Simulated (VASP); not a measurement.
# Au (P6_3/mmc) in VASP: vibrations by perturbation theory with PBEsol

Aim: the vibrations by perturbation theory of Au with PBEsol.

Everything below comes from runs of VASP 6.6.1. Logs are shortened: lines on timing, memory, paths and dates and some standing lists are left out, and cuts for length are marked.

**1. The cell of the first run**

The structure is hexagonal, space group P6_3/mmc (No. 194). The conventional cell has a = 2.863 Å, b = 2.863 Å, c = 4.798 Å, α = 90.00°, β = 90.00°, γ = 120.00°. Within 3.8 Å of Au (site symmetry -6m2) lie 12 Au at 2.86 to 2.91 Å.

This isn't the form of Au at room conditions, which is fcc.

**2. Vibrations by perturbation theory, PBEsol**

File INCAR:

```
SYSTEM = Au
PREC     = Accurate       ! precision mode
ENCUT    = 520            ! plane-wave cutoff, eV
EDIFF    = 1E-8           ! SCF threshold, eV
ISMEAR   = 1              ! smearing method
SIGMA    = 0.2            ! smearing width, eV
LREAL    = .False.        ! projectors in reciprocal space
LASPH    = .True.         ! aspherical terms in the spheres
NELM     = 60             ! most SCF steps
ALGO     = Normal         ! electronic algorithm
ISIF     = 2              ! what is computed and relaxed
LWAVE    = .False.        ! write WAVECAR
LCHARG   = .False.        ! write CHGCAR
GGA      = PS             ! functional
NBANDS   = 18             ! bands
IBRION   = 8              ! ionic algorithm
NSW      = 1              ! ionic steps
```

File KPOINTS:

```
Automatic mesh
0
Gamma
  18 18 10
  0 0 0
```

File POSCAR:

```
Au
1.0
    2.8629498821      0.0000000000      0.0000000000
   -1.4314749411      2.4793873276      0.0000000000
    0.0000000000      0.0000000000      4.7978489963
Au
2
Direct
    0.3333333333      0.6666666667      0.7500000000
    0.6666666667      0.3333333333      0.2500000000
```

Potentials or basis: VASP PAW PBE potentials, release 64 (Au).

Run with:

```bash
> cat potpaw_PBE.64/Au/POTCAR > POTCAR
> mpirun -np 1 vasp_std > vasp.out
```

OUTCAR:

```text
SYSTEM = Au
   PREC = Accurate
   ENCUT = 520
   EDIFF = 1E-8
   ISMEAR = 1
   LREAL = .False.
   LASPH = .True.
   NELM = 60
   ISIF = 2
   GGA = PS
   IBRION = 8
   NSW = 1

 ion  position               nearest neighbor table
   1  0.333  0.667  0.750-   2 2.91   2 2.91   2 2.91   2 2.91   2 2.91   2 2.91
   2  0.667  0.333  0.250-   1 2.91   1 2.91   1 2.91   1 2.91   1 2.91   1 2.91

  LATTYP: Found a hexagonal cell.
 ALAT       =     2.8629498821
 C/A-ratio  =     1.6758410709

  Lattice vectors:

 A1 = (   2.8629498821,   0.0000000000,   0.0000000000)
 A2 = (  -1.4314749411,   2.4793873276,   0.0000000000)
 A3 = (   0.0000000000,   0.0000000000,   4.7978489963)

Analysis of symmetry for initial positions (statically):
=====================================================================
 Subroutine PRICEL returns:
 Original cell was already a primitive cell.

 Routine SETGRP: Setting up the symmetry group for a
 hexagonal supercell.

 Subroutine GETGRP returns: Found 24 space group operations
 (whereof 12 operations were pure point group operations)
 out of a pool of 24 trial point group operations.

The static configuration has the point symmetry D_3d.
 The point group associated with its full space group is D_6h.

Analysis of symmetry for dynamics (positions and initial velocities):
=====================================================================
 Subroutine PRICEL returns:
 Original cell was already a primitive cell.

 Routine SETGRP: Setting up the symmetry group for a
 hexagonal supercell.

 Subroutine GETGRP returns: Found 24 space group operations
 (whereof 12 operations were pure point group operations)
 out of a pool of 24 trial point group operations.

The dynamic configuration has the point symmetry D_3d.
 The point group associated with its full space group is D_6h.

 Subroutine INISYM returns: Found 24 space group operations
 (whereof 12 operations are pure point group operations),
 and found     1 'primitive' translations

----------------------------------------------------------------------------------------

                                     Primitive cell

  volume of cell :      34.0569

  direct lattice vectors                    reciprocal lattice vectors
     2.862949882  0.000000000  0.000000000     0.349290082  0.201662723  0.000000000
    -1.431474941  2.479387328  0.000000000     0.000000000  0.403325446  0.000000000
     0.000000000  0.000000000  4.797848996     0.000000000  0.000000000  0.208426735

  length of vectors
     2.862949882  2.862949882  4.797848996     0.403325446  0.403325446  0.208426735

  position of ions in fractional coordinates (direct lattice)
     0.333333333  0.666666667  0.750000000
     0.666666667  0.333333333  0.250000000

  ion indices of the primitive-cell ions
   primitive index   ion index
                 1           1
                 2           2

----------------------------------------------------------------------------------------

 KPOINTS: Automatic mesh

Automatic generation of k-mesh.
 Grid dimensions read from file:
 generate k-points for:   18   18   10

 Generating k-lattice:

  Cartesian coordinates                     Fractional coordinates (reciprocal lattice)
     0.019405005  0.011203485  0.000000000     0.055555556  0.000000000  0.000000000
     0.000000000  0.022406969  0.000000000     0.000000000  0.055555556  0.000000000
     0.000000000  0.000000000  0.020842673     0.000000000  0.000000000  0.100000000

[... 89 lines left out ...]
  energy-cutoff  :      520.00
  volume of cell :       34.06
 maximum number of plane-waves:       936
 NGX is ok and might be reduce to    24
   NGX = 11   NGY = 11   NGZ = 17

--------------------------------------- Ionic step        1  -------------------------------------------

 number of electron      22.0000003 magnetization

 Free energy of the ion-electron system (eV)
  ---------------------------------------------------
  ext. energy  EPLUGINS =         0.00000000
  ---------------------------------------------------
  free energy    TOTEN  =        -7.82806599 eV

  energy without entropy =       -7.82496235  energy(sigma->0) =       -7.82703144

 E-fermi :   9.2410     XC(G=0): -12.8892

 val. band max:        9.2264957332   @ k =   0.3333   0.1667   0.2000
 cond. band min:       9.2430306337   @ k =   0.4444   0.0556   0.2000
 fundamental gap:      0.0165349005
 Fermi energy:         9.2410421521

 k-point     1 :       0.0000    0.0000    0.0000
  band No.  band energies     occupation
      1      -0.6396      2.00000
      2       1.8638      2.00000
      3       4.4356      2.00000
      4       4.7088      2.00000
      5       4.7088      2.00000
      6       5.0265      2.00000
[... 481 lines left out ...]
      5       4.9198      2.00000
      6       5.0015      2.00000
[... 10 lines left out ...]
     17      21.4461      0.00000
     18      23.9191      0.00000

 [... further k-points ...]

------------------------ aborting loop because EDIFF is reached ----------------------------------------

  FORCE on cell =-STRESS in cart. coord.  units (eV):
  Direction    XX          YY          ZZ          XY          YZ          ZX
  --------------------------------------------------------------------------------------
  -------------------------------------------------------------------------------------
  Total       -0.0521339     -0.0521339     -0.0601138      0.0000000      0.0000000     -0.0000000
  in kB       -2.4525985     -2.4525985     -2.8280034      0.0000000      0.0000000     -0.0000000
  external PRESSURE =      -2.5777335 kB  Pullay stress =       0.0000000 kB

 VOLUME and BASIS-vectors are now :
 -----------------------------------------------------------------------------
  energy-cutoff  :      520.00
  volume of cell :       34.06
      direct lattice vectors                 reciprocal lattice vectors
     2.862949882  0.000000000  0.000000000     0.349290082  0.201662723  0.000000000
    -1.431474941  2.479387328  0.000000000     0.000000000  0.403325446  0.000000000
     0.000000000  0.000000000  4.797848996     0.000000000  0.000000000  0.208426735

 POSITION                                       TOTAL-FORCE (eV/Angst)
 -----------------------------------------------------------------------------------
     -0.00000      1.65292      3.59839         0.000000     -0.000000      0.000000
      1.43147      0.82646      1.19946        -0.000000      0.000000      0.000000
 -----------------------------------------------------------------------------------
    total drift:                               -0.000000      0.000000     -0.000000

  FREE ENERGIE OF THE ION-ELECTRON SYSTEM (eV)
  ---------------------------------------------------
  free  energy   TOTEN  =        -7.8280659888 eV

  energy  without entropy=       -7.8249623501  energy(sigma->0) =       -7.82703144

[... ionic steps 2 to 3 ...]

--------------------------------------- Ionic step        4  -------------------------------------------

------------------------ aborting loop because EDIFF is reached ----------------------------------------

[... ionic steps 5 to 5 ...]

--------------------------------------- Ionic step        6  -------------------------------------------

 Free energy of the ion-electron system (eV)
  ---------------------------------------------------
  ---------------------------------------------------
  free energy    TOTEN  =        -0.31371363 eV

  energy without entropy =       -0.31371363

------------------------ aborting loop because EDIFF is reached ----------------------------------------

 INTERNAL STRAIN TENSOR  FOR ION    1  DIRECTION 3   (eV/Angst):
 -----------------------------------------------------------------------------
     0.01519 -0.00000  0.00000
    -0.00000  0.01519 -0.00000
    -0.00000 -0.00000 -0.02157

 INTERNAL STRAIN TENSOR FOR ION    2 for displacements in x,y,z  (eV/Angst):
          X           Y           Z          XY          YZ          ZX
  --------------------------------------------------------------------------------
  x    -0.00000     0.00000     0.00000     0.45264     0.00000     0.00000
  y     0.45264    -0.45264    -0.00000     0.00000     0.00000     0.00000
  z    -0.00000     0.00000     0.00000     0.00000     0.00000     0.00000

 SECOND DERIVATIVES (NOT SYMMETRIZED)
 ------------------------------------
               1X          1Y          1Z          2X          2Y          2Z
  1X    -0.526497    0.000000    0.000000    0.526497   -0.000000    0.000000
  1Y     0.000000   -0.526497    0.000000   -0.000000    0.526497    0.000000
  1Z     0.000000   -0.000000   -7.745106   -0.000000    0.000000    7.745106
  2X     0.526497   -0.000000    0.000000   -0.526497    0.000000    0.000000
  2Y    -0.000000    0.526497    0.000000    0.000000   -0.526497    0.000000
  2Z    -0.000000    0.000000    7.745106    0.000000   -0.000000   -7.745106

 Eigenvectors and eigenvalues of the dynamical matrix
 ----------------------------------------------------

   1 f  =    4.384134 THz    27.546324 2PiTHz  146.238955 cm-1    18.131311 meV
             X         Y         Z           dx          dy          dz
     -0.000000  1.652925  3.598387    -0.000000    0.000000    0.707107
      1.431475  0.826462  1.199462     0.000000    0.000000   -0.707107
[... 11 lines left out ...]
   4 f  =    0.000000 THz     0.000000 2PiTHz    0.000000 cm-1     0.000000 meV
             X         Y         Z           dx          dy          dz
     -0.000000  1.652925  3.598387     0.692745   -0.141534   -0.008490
      1.431475  0.826462  1.199462     0.692745   -0.141534   -0.008490

   5 f/i=    0.000000 THz     0.000000 2PiTHz    0.000000 cm-1     0.000000 meV
             X         Y         Z           dx          dy          dz
     -0.000000  1.652925  3.598387    -0.141786   -0.691281   -0.045021
      1.431475  0.826462  1.199462    -0.141786   -0.691281   -0.045021

   6 f/i=    0.000000 THz     0.000000 2PiTHz    0.000002 cm-1     0.000000 meV
             X         Y         Z           dx          dy          dz
     -0.000000  1.652925  3.598387     0.000712    0.045809   -0.705621
      1.431475  0.826462  1.199462     0.000712    0.045809   -0.705621

--------------------------------------------------------------------------------------------------------

 ELASTIC MODULI CONTR FROM IONIC RELAXATION (kBar)
 Direction    XX          YY          ZZ          XY          YZ          ZX
 --------------------------------------------------------------------------------
 XX         -18.3066     18.3066      0.0000      0.0000      0.0000      0.0000
 YY          18.3066    -18.3066     -0.0000      0.0000     -0.0000     -0.0000
 ZZ           0.0000     -0.0000     -0.0000     -0.0000     -0.0000     -0.0000
 XY           0.0000      0.0000     -0.0000    -18.3066      0.0000      0.0000
 YZ           0.0000     -0.0000     -0.0000      0.0000     -0.0000     -0.0000
 ZX           0.0000     -0.0000     -0.0000      0.0000     -0.0000     -0.0000
 --------------------------------------------------------------------------------
```

Run time: 13 min. Hardware: 1 thread of Intel Xeon 6975P-C (Granite Rapids), shared host; peak memory 1.1 GiB.

Results:

```yaml
Highest_phonon_frequency_at_Γ: 146 cm⁻¹
```

Phonon frequencies in cm⁻¹ (negative: imaginary):
```tsv
q point	frequencies
(0.000, 0.000, 0.000)	0 0 0 38 38 146
```

Caveat: the PAW data sets were made with another functional, which shifts forces and pressure a little; spin-orbit coupling is left out, which moves the levels of the heavy elements.
